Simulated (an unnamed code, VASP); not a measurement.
# As2Ru (Anduoite) in two plane-wave programs

Aim: how closely do two programs agree when they are given the same cell, functional and k mesh? The cell is taken from a series of runs on this material, whose earlier steps may have relaxed, scaled, displaced or heated it; both programs get it as it stands.

Program: the unnamed code. Level of theory: plane waves, with VASP 6.6.1 beside it; PBE with D3(BJ). Results are calculated unless marked as measured.

## 1. Starting point

It takes space group Pnnm (No. 58, orthorhombic). The conventional cell has a = 5.428 Å, b = 6.183 Å, c = 2.969 Å, α = 90.00°, β = 90.00°, γ = 90.00°. As has 3 Ru at 2.45 to 2.47 Å and 1 As at 2.48 Å nearest. Nearest to Ru lie 6 As at 2.45 to 2.47 Å. Farther neighbours are not listed.

## 2. The unnamed code: relaxation of cell and atoms, PBE with D3(BJ)

The unnamed code runs on its default PAW (the set named soft_2) files.

The relaxed volume is the usual yardstick between codes: in a stiff, nearly cubic crystal its relative difference is about their pressure difference at one cell divided by the bulk modulus.

input.yaml reads:

```yaml
crystal:
  lattice:
    - [5.4279, 0.0, 0.0]
    - [0.0, 6.1834, 0.0]
    - [0.0, 0.0, 2.9685]
  atoms:
    - { symbol: As, position: [0.17, 0.3666, 0.0] }
    - { symbol: As, position: [0.83, 0.6334, 0.0] }
    - { symbol: As, position: [0.67, 0.1334, 0.5] }
    - { symbol: As, position: [0.33, 0.8666, 0.5] }
    - { symbol: Ru, position: [0.0, 0.0, 0.0] }
    - { symbol: Ru, position: [0.5, 0.5, 0.5] }
kpoints:
  mp_grid: { grid: [6, 6, 10] }
hamiltonian:
  xc: pbe
  dispersion: d3bj
scf:
  occupations: { method: gaussian, width: 0.02 }
output:
  forces: true
  stress: true
  eigenvalues: true
  write_density: true
  write_potential: true
  elf: true
  volumetric_format: npy
relax:
  adjacent_minimum: "off"
  f_tol: 0.005
  max_steps: 60
  cell: { stress_tol: 0.03 }
```

Started as:

```console
$ dft run input.yaml --threads 8 --pin off --max-ram 16384MiB --backend cpu --events-out ev --progress --plain --runs-dir out
```

Numbers of over 12 decimals in the logs are rounded to 6 here.

What it wrote:

```text
Engine: dft, x86_64-unknown-linux-gnu
Pseudopotentials: kind: paw
Pseudopotential: As, paw, valence charge 15, recommended cutoff 420 eV (normal), As.paw
Pseudopotential: Ru, paw, valence charge 16, recommended cutoff 420 eV (normal), Ru.paw
Functional definition: PBE
  parameter kappa = 0.804
  parameter beta = 0.066725
  exchange = pbe_x(kappa = kappa, mu = beta*pi^2/3)
  correlation = pbe_c(beta = beta)
Crystal: 6 atoms, lattice volume = 99.631 Å³
Basis set: ecut = 420 eV, 1963 PW (Γ), exchange–correlation on 80×90×40 points (8 copies of the dense FFT grid, shifted against one another)
Bands: 56, of which v1, the nominal top of the filled ones, is band 46 counted from 1 (45 counted from 0)
Symmetry: 8 space group operations
Space group: Pnnm (ITA 58), of the structure as read, at distance tolerance 4.6e-5 Å
k-points: 96 of 360
Non-local potential: As, projectors of the file, l = 0: 2, l = 1: 2, l = 2: 3, l = 3: 1
Non-local potential: Ru, projectors of the file, l = 0: 3, l = 1: 2, l = 2: 2, l = 3: 1
PAW form: soft (Blöchl's): semilocal exchange-correlation on the pseudo side does not see the compensation charge
PAW one-centre angular grid: As, 590 points (default); XC on 64 Gauss nodes
PAW one-centre angular grid: Ru, 590 points (default); XC on 64 Gauss nodes
Initial density: superposition of atomic densities (neutral atoms: chi_scale 0, normalization atom), corrected by the library's trained network
Initial wavefunctions: pseudopotential atomic-orbital guess
Functional: x = pbe(κ = 0.804, μ = 0.219515), c = pbe(β = 0.066725)
SCF iter   1: F=—  HF=-31187.361250 eV  |F-HF|=—  |Δ(HF+E_count)|=         —  Δρ=3.18e-3  dr2=9.17e-3  ethr=1.77e-3  ⟨swp⟩=6.0  Hψ=18245  notcnv=0  defer=1
preconditioner: auto → Resta (q_TF=auto, 2.692 Å⁻¹)  ε∞=7.5  [insulator: Δε(μ)=0.536 eV  Ē_g=8.775 eV  σ=0.020 eV  W_gap=1.00  n_scr=38 (ndim 8)  ℏωp=22.3 eV  f_vac=0.000  D(μ)=0.00/eV (n_scr^D=0)  ε∞_Penn≈7.5]
SCF iter   2: F=—  HF=-31187.363055 eV  |F-HF|=—  |Δ(HF+E_count)|=   1.80e-3  Δρ=1.57e-3  dr2=2.39e-3  ethr=9.97e-6  ⟨swp⟩=2.0  Hψ=9936  notcnv=0  defer=184
SCF iter   3: F=—  HF=-31187.363099 eV  |F-HF|=—  |Δ(HF+E_count)|=   4.41e-5  Δρ=2.52e-4  dr2=7.15e-5  ethr=2.60e-6  ⟨swp⟩=2.2  Hψ=7575  notcnv=0  defer=184
SCF iter   4: F=—  HF=-31187.363118 eV  |F-HF|=—  |Δ(HF+E_count)|=   1.96e-5  Δρ=6.64e-5  dr2=5.08e-6  ethr=7.77e-8  ⟨swp⟩=2.6  Hψ=9631  notcnv=0  defer=184
SCF iter   5: F=—  HF=-31187.363119 eV  |F-HF|=—  |Δ(HF+E_count)|=   5.44e-7  Δρ=2.75e-5  dr2=7.34e-7  ethr=5.52e-9  ⟨swp⟩=2.0  Hψ=8728  notcnv=0  defer=184
SCF iter   6: F=-31187.363119 eV  HF=-31187.363119 eV  |F-HF|=3.65e-8  |Δ(HF+E_count)|=   2.41e-7  Δρ=1.06e-5  dr2=9.68e-8  ethr=1.09e-10  ⟨swp⟩=10.1  Hψ=39526  notcnv=0
SCF 1 converged in 6 iterations: F = -31187.363119 eV  dr2 = 9.68e-8
  greatest PAW one-centre occupation: 0.999 electrons in one spin orbital (limit 2), on the As atom at site 1 (counted from 0), in its partial waves of l = 2
relax step   1: F+E_penalty+E_count = -31187.36311865 eV  Δ(F+E_penalty+E_count) = +0.000e0 eV  max|allowed force component| = 1.476e-1 eV/Å  Δτ_max = 0.0000 Å  P = +0.209 GPa  Ω = 99.631 Å³  (6 SCF iters, dr2 threshold 1.00e-7 eV, accepted)
[...]
relax step   4: F+E_penalty+E_count = -31187.36590195 eV  Δ(F+E_penalty+E_count) = -1.255e-4 eV  max|allowed force component| = 7.944e-4 eV/Å  Δτ_max = 0.0005 Å  P = +0.008 GPa  Ω = 99.698 Å³  energy of the carried Pulay correction = -1.813e-5 eV  (6 SCF iters, dr2 threshold 1.22e-7 eV, accepted)
[...]
relax step   5: F+E_penalty+E_count = -31187.36591949 eV  Δ(F+E_penalty+E_count) = -1.754e-5 eV  max|allowed force component| = 7.926e-4 eV/Å  Δτ_max = 0.0000 Å  P = +0.008 GPa  Ω = 99.698 Å³  stress off target by 1.32e-2 GPa  SCF on the basis re-selected at this cell (its energy is not comparable with the rows above)  (8 SCF iters)
basis re-selected at this cell: Δ(F+E_penalty+E_count) = -1.754e-5 eV, ΔP = -0.000 GPa vs the last step (what re-selecting the basis moved, of the pressure what is left beyond the Pulay correction that the steps carried, after the strain that the cell walked since its last selection, with what the two solves' SCF thresholds leave and, on support functions, any second-order correction that the steps lacked; it is no m [...]
SCF converged after 8 iterations
Free energy (F): -31187.365919 eV
Harris-Foulkes:  -31187.365919 eV  (|F-HF|=0.00e0)
Internal energy: -31187.365919 eV  (E = F + TS)
E sigma→0 (E₀):  -31187.365919 eV
Fermi energy:    15.481311 eV
--- Per-component energies (eV) ---
  E_band       = -967.812127
  E_kinetic    = 1449.157266
  E_local      = -8878.189826  (includes V_loc(G=0)·N_el)
  E_nonlocal   = -1991.252661
  E_hartree    = 4387.311237
  E_xc         = -701.506241
  E_vxc        = -800.585439  (∫ρ·V_xc dr)
  E_paw        = -14266.512648  (= ΣΔE_a)
  E_vpaw       = 478.436413  (= ΣTr[D̂ρ^β])
  E_aug_tail   = -0.000354  (compensation charges beyond the density's cutoff)
  E_ewald      = -11183.176518
  E_disp       = -3.196174  (pairwise vdW)
  E_smearing   = -0.000000  (= −TS)
  E_closure    = 0.000000  (closes the sum)
  Σ components = -31187.365919   (vs F -31187.365919, Δ=0.00e0)
--- Forces (eV/Å), atoms counted from 1 ---
  atom   1  As     0.00008188    -0.00079261    -0.00000000
  atom   2  As    -0.00008188     0.00079261     0.00000000
  atom   3  As     0.00008188     0.00079261    -0.00000000
  atom   4  As    -0.00008188    -0.00079261     0.00000000
  atom   5  Ru     0.00000000    -0.00000000    -0.00000000
  atom   6  Ru    -0.00000000     0.00000000     0.00000000
  max |Σ_I F_I| component: 2.17e-19 eV/Å
--- Stress (GPa, compression-positive) ---
        0.005739       0.000000       0.000000
        0.000000       0.005236       0.000000
        0.000000       0.000000       0.013220
  P = ⅓ Tr σ = 0.0081 GPa (0.081 kbar)
--- Band table (eV; the first three rows and the last of 96) ---
  k-point 0: bands = [... 42 lower, 14.1672, 14.7180, 14.8363, 14.9572, 17.4125, 17.9292, 19.0385, 19.1583, ... 6 higher]
  k-point 1: bands = [... 42 lower, 14.1429, 14.5812, 14.6300, 14.7986, 16.5594, 17.9828, 18.1222, 19.0654, ... 6 higher]
  k-point 2: bands = [... 42 lower, 14.0544, 14.3313, 14.3644, 14.4919, 15.7706, 16.6219, 17.9084, 18.6636, ... 6 higher]
  k-point 95: bands = [... 42 lower, 13.8174, 13.8174, 15.1421, 15.1421, 16.5170, 16.5170, 18.1648, 18.1648, ... 6 higher]
--- Relaxed structure (4 steps of the walk, 4 accepted, 1 SCFs on fresh bases) ---
  F+E_penalty+E_count = -31187.36591949 eV   max|allowed force component| = 7.926e-4 eV/Å   (the final SCF, on the basis selected at the relaxed cell)
  cell:  # Å, volume = 99.6982 Å³
    - [5.436161, 0.0, 0.0]
    - [0.0, 6.180751, 0.0]
    - [0.0, 0.0, 2.967246]
  atoms:
    - { symbol: As, position: [0.169762, 0.365312, 0.0] }
    - { symbol: As, position: [0.830238, 0.634688, 0.0] }
    - { symbol: As, position: [0.669762, 0.134688, 0.5] }
    - { symbol: As, position: [0.330238, 0.865312, 0.5] }
    - { symbol: Ru, position: [0, 0, 0.0] }
    - { symbol: Ru, position: [0.5, 0.500000, 0.5] }
```

The job ended after 6.2 s (8 threads of AMD EPYC 9R45 (Zen 5), shared host; peak memory 0.99 GiB).

## 3. VASP: relaxation of cell and atoms, PBE with D3(BJ)

The same cell, functional, mesh and smearing now go to VASP, with its own data sets.

Lines of VASP's logs that name or quote its potential files are left out.

INCAR reads:

```
SYSTEM = As2Ru
PREC = Accurate
ENCUT = 500
EDIFF = 1E-07
NELM = 120
ISMEAR = 0
SIGMA = 0.02
LREAL = .FALSE.
ALGO = Normal
GGA = PE
IVDW = 12
NBANDS = 30
LASPH = .TRUE.
LORBIT = 11
LWAVE = .FALSE.
LCHARG = .FALSE.
ISIF = 3
IBRION = 2
NSW = 80
EDIFFG = -0.005
GGA_COMPAT = .FALSE.
NELMIN = 4
EFERMI = MIDGAP
KPAR = 2
```

POSCAR reads:

```
As2Ru
1.0
    5.4279000000      0.0000000000      0.0000000000
    0.0000000000      6.1834000000      0.0000000000
    0.0000000000      0.0000000000      2.9685000000
As Ru
4 2
Direct
    0.1700000000      0.3665999288      0.0000000000
    0.8300000000      0.6334000712      0.0000000000
    0.6700000000      0.1334000712      0.5000000000
    0.3300000000      0.8665999288      0.5000000000
    0.0000000000      0.0000000000      0.0000000000
    0.5000000000      0.5000000000      0.5000000000
```

KPOINTS reads:

```
Automatic mesh
0
Gamma
6 6 10
0 0 0
```

Potentials, in the order of the species: As and Ru_pv (PBE family, release 64).

Started as:

```console
$ mpirun -np 2 vasp_std
```

What it wrote:

```text
[banner, memory and clock lines left out]
running    2 mpi-ranks, on    1 nodes
 distrk:  each k-point on    1 cores,    2 groups
 distr:  one band on    1 cores,    1 groups

 POSCAR found type information on POSCAR AsRu
 POSCAR found :  2 types and       6 ions
 LDA part: xc-table for (Slater+PW92), standard interpolation
 POSCAR, INCAR and KPOINTS ok, starting setup
 FFT: planning ... GRIDC
 FFT: planning ... GRID_SOFT
 FFT: planning ... GRID
 WAVECAR not read
 entering main loop
       N       E                     dE             d eps       ncg     rms          rms(c)
DAV:   1     0.366873381539E+03    0.36687E+03   -0.24928E+04  6552   0.146E+03
DAV:   2    -0.205045594051E+02   -0.38738E+03   -0.37201E+03  6420   0.370E+02
DAV:   3    -0.399371558594E+02   -0.19433E+02   -0.18798E+02  7154   0.730E+01
DAV:   4    -0.403400504435E+02   -0.40289E+00   -0.40134E+00  6706   0.987E+00
DAV:   5    -0.403498889901E+02   -0.98385E-02   -0.98352E-02  7808   0.146E+00    0.178E+01
DAV:   6    -0.397818496075E+02    0.56804E+00   -0.52311E+00  6796   0.176E+01    0.576E+00
DAV:   7    -0.395151980837E+02    0.26665E+00   -0.20978E+00  6686   0.113E+01    0.573E+00
DAV:   8    -0.393900950186E+02    0.12510E+00   -0.43579E-01  6250   0.529E+00    0.655E-01
DAV:   9    -0.393909001307E+02   -0.80511E-03   -0.33042E-02  7360   0.100E+00    0.323E-01
DAV:  10    -0.393903880245E+02    0.51211E-03   -0.62573E-03  6668   0.609E-01    0.950E-02
DAV:  11    -0.393903540003E+02    0.34024E-04   -0.57218E-04  6732   0.191E-01    0.344E-02
DAV:  12    -0.393903494774E+02    0.45230E-05   -0.49792E-05  6634   0.522E-02    0.623E-03
DAV:  13    -0.393903493086E+02    0.16872E-06   -0.45658E-06  7148   0.135E-02    0.319E-03
DAV:  14    -0.393903492505E+02    0.58138E-07   -0.32617E-07  5236   0.275E-03
   1 F= -.42588175E+02 E0= -.42588175E+02  d E =-.425882E+02
[... from here on, the cycles between the ionic steps are left out ...]
   2 F= -.42590103E+02 E0= -.42590103E+02  d E =-.192781E-02
   3 F= -.42591178E+02 E0= -.42591178E+02  d E =-.300280E-02
   4 F= -.42591884E+02 E0= -.42591884E+02  d E =-.706353E-03
   5 F= -.42591947E+02 E0= -.42591947E+02  d E =-.768999E-03
   6 F= -.42592002E+02 E0= -.42592002E+02  d E =-.557907E-04
   7 F= -.42592024E+02 E0= -.42592024E+02  d E =-.774266E-04
   8 F= -.42592024E+02 E0= -.42592024E+02  d E =-.774193E-04
 curvature:  -0.35 expect dE=-0.707E-05 dE for cont linesearch -0.115E-09
 trial: gam= 0.05659 g(F)=  0.994E-05 g(S)=  0.101E-04 ort = 0.327E-06 (trialstep = 0.825E+00)
 search vector abs. value=  0.212E-04
 bond charge predicted
       N       E                     dE             d eps       ncg     rms          rms(c)
DAV:   1    -0.394015834326E+02   -0.15367E-03   -0.94028E-04  5934   0.188E-01    0.272E-02
DAV:   2    -0.394015710003E+02    0.12432E-04   -0.29193E-05  6750   0.361E-02    0.123E-02
DAV:   3    -0.394015673261E+02    0.36742E-05   -0.81949E-06  6658   0.185E-02    0.344E-03
DAV:   4    -0.394015672529E+02    0.73202E-07   -0.14132E-06  6518   0.848E-03    0.218E-03
DAV:   5    -0.394015671929E+02    0.60057E-07   -0.77272E-08  3152   0.196E-03
   9 F= -.42592035E+02 E0= -.42592035E+02  d E =-.111714E-04
 trial-energy change:   -0.000011  1 .order   -0.000011   -0.000017   -0.000005
 step:   1.2064(harm=  1.2064)  dis= 0.00041  next Energy=   -42.592036 (dE=-0.121E-04)
 reached required accuracy - stopping structural energy minimisation
```

OUTCAR, selected parts (step 3):

```text
ion  position               nearest neighbor table
   1  0.170  0.367  0.000-   5 2.45   6 2.47   6 2.47   2 2.48
   2  0.830  0.633  0.000-   5 2.45   6 2.47   6 2.47   1 2.48
   3  0.670  0.133  0.500-   6 2.45   5 2.47   5 2.47   4 2.48
   4  0.330  0.867  0.500-   6 2.45   5 2.47   5 2.47   3 2.48
   5  0.000  0.000  0.000-   1 2.45   2 2.45   3 2.47   4 2.47   3 2.47   4 2.47
   6  0.500  0.500  0.500-   3 2.45   4 2.45   1 2.47   2 2.47   1 2.47   2 2.47

  LATTYP: Found a simple orthorhombic cell.
 ALAT       =     2.9685000000
 B/A-ratio  =     1.8284992420
 C/A-ratio  =     2.0830048846

 Subroutine GETGRP returns: Found  8 space group operations
 (whereof  4 operations were pure point group operations)

The static configuration has the point symmetry C_2h.
 The point group associated with its full space group is D_2h.

 Found     96 irreducible k-points:

   k-points           NKPTS =     96   k-points in BZ     NKDIM =     96   number of bands    NBANDS=     30

   dimension x,y,z NGX =    40 NGY =   48 NGZ =   24
   dimension x,y,z NGXF=    80 NGYF=   96 NGZF=   48

   ENCUT  =  500.0 eV  36.75 Ry    6.06 a.u.   9.90 11.27  5.41*2*pi/ulx,y,z

   NELECT =      48.0000    total number of electrons

 k-points in reciprocal lattice and weights: Automatic mesh
   0.00000000  0.00000000  0.00000000       0.003
   0.16666667  0.00000000  0.00000000       0.006
   0.33333333  0.00000000  0.00000000       0.006
   0.50000000  0.00000000  0.00000000       0.003
   0.00000000  0.16666667  0.00000000       0.006
   0.16666667  0.16666667  0.00000000       0.011
   0.33333333  0.16666667  0.00000000       0.011
   0.50000000  0.16666667  0.00000000       0.006
   0.00000000  0.33333333  0.00000000       0.006
[...]
0.33333333  0.50000000  0.50000000       0.006
   0.50000000  0.50000000  0.50000000       0.003

 Edisp (eV)   -3.19059

 average (electrostatic) potential at core
       1 -46.7617       2 -46.7617       3 -46.7617       4 -46.7617       5 -71.4472
       6 -71.4472

 E-fermi :   7.9844

 k-point     1 :       0.0000    0.0000    0.0000
  band No.  band energies     occupation
    ...
     20       6.0821      2.00000
     21       6.6760      2.00000
     22       7.2276      2.00000
     23       7.3426      2.00000
     24       7.4638      2.00000
     25       9.9274      0.00000
     26      10.4307      0.00000
     27      11.5319      0.00000
     28      11.6747      0.00000
     29      12.0813      0.00000
    ...

 k-point     2 :       0.1667    0.0000    0.0000
  band No.  band energies     occupation
    ...
     20       6.0612      2.00000
     21       6.8233      2.00000
     22       7.1681      2.00000
     23       7.3081      2.00000
     24       7.4347      2.00000
     25      10.2161      0.00000
     26      10.4072      0.00000
     27      11.6352      0.00000
     28      11.6873      0.00000
     29      11.8763      0.00000
    ...

 k-point     3 :       0.3333    0.0000    0.0000
  band No.  band energies     occupation
    ...
     20       6.2828      2.00000
     21       6.9723      2.00000
     22       7.0670      2.00000
     23       7.2732      2.00000
     24       7.3661      2.00000
     25      10.6370      0.00000
     26      10.9710      0.00000
     27      11.1937      0.00000
     28      11.9593      0.00000
     29      12.4002      0.00000
    ...

 Edisp (eV)   -3.19047

  Total      -0.01351    -0.00297     0.00164    -0.00000     0.00000     0.00000
  in kB      -0.21672    -0.04770     0.02637    -0.00000     0.00000     0.00000
  external pressure =       -0.08 kB  Pullay stress =        0.00 kB

  energy-cutoff  :      500.00
  volume of cell :       99.85
      direct lattice vectors                 reciprocal lattice vectors
     5.440360280  0.000000000  0.000000000     0.183811356 -0.000000000  0.000000000
     0.000000000  6.183728232  0.000000000    -0.000000000  0.161714739  0.000000000
     0.000000000  0.000000000  2.968028059     0.000000000  0.000000000  0.336924038

 POSITION                                       TOTAL-FORCE (eV/Angst)
 -----------------------------------------------------------------------------------
      0.92454      2.25774      2.96803        -0.002445     -0.000235      0.000000
      4.51582      3.92599      0.00000         0.002445      0.000235      0.000000
      3.64472      0.83412      1.48401        -0.002445      0.000235      0.000000
      1.79564      5.34961      1.48401         0.002445     -0.000235     -0.000000
      0.00000      0.00000      0.00000         0.000000      0.000000      0.000000
      2.72018      3.09186      1.48401         0.000000      0.000000      0.000000
 -----------------------------------------------------------------------------------
    total drift:                               -0.000000      0.000000     -0.000000

  FREE ENERGIE OF THE ION-ELECTRON SYSTEM (eV)
  ---------------------------------------------------
  free  energy   TOTEN  =       -42.5920351627 eV

  energy  without entropy=      -42.5920351627  energy(sigma->0) =      -42.59203516

 reached required accuracy - stopping structural energy minimisation

 total charge
# of ion       s       p       d       tot
------------------------------------------
    1        1.237   1.456   0.086   2.779
    2        1.237   1.456   0.086   2.779
    3        1.237   1.456   0.086   2.779
    4        1.237   1.456   0.086   2.779
    5        0.336   6.307   6.145  12.787
    6        0.336   6.307   6.145  12.787
--------------------------------------------------
tot          5.620  18.438  12.632  36.690

[... 3 further parts left out ...]
```

The run keeps the 8 symmetry operations of its start, so it cannot find a distortion of lower symmetry.

## 4. Side by side

Known differences besides the potentials themselves: the data sets hold 92 valence electrons in the unnamed code (on its default PAW (the set named soft_2) files) and 48 in VASP; the cutoff is 420 eV in the unnamed code and 500 eV in VASP; the unnamed code adds a Pulay correction to the stress that steers its cell, VASP none. Total energies have different zeros and are not compared.

Compared:

```csv
quantity,unnamed code,VASP,difference
volume (Å³),99.70,99.85,-0.15 %
"edge a after relaxation, in the typed setting (Å)",5.436,5.440,-0.08 %
"edge b after relaxation, in the typed setting (Å)",6.181,6.184,-0.05 %
"edge c after relaxation, in the typed setting (Å)",2.967,2.968,-0.03 %
```

## 5. Outcome

```
difference in volume (relaxation of cell and atoms, PBE with D3(BJ)) : -0.15 %
```

The difference in volume is -0.15 % (relaxation of cell and atoms, PBE with D3(BJ)), within the 1.2 % picked in this series as the mark of a large difference, as far as the stopping tolerances let one tell. The data sets hold unlike numbers of valence electrons (92 in the unnamed code and 48 in VASP), so part of the differences may come from the potentials. 2 further pairs of this series are not shown here. How closely two codes agree says nothing of how well the functional describes the real material.

[Lines on the potential files, build, host, timing and source positions are cut from VASP's logs without a mark.]

[Logs are printed without paths, hosts, clocks, repeated set-up lines and the standing remarks that a program may print on its own settings, such as how far it seeks lower states.]

[Hosts, paths, dates, database ids (printed as entryN), source tags and the programs' standing remarks are cut or masked in the printed files.]

[VASP runs that did not converge can be left out without a line of their own.]
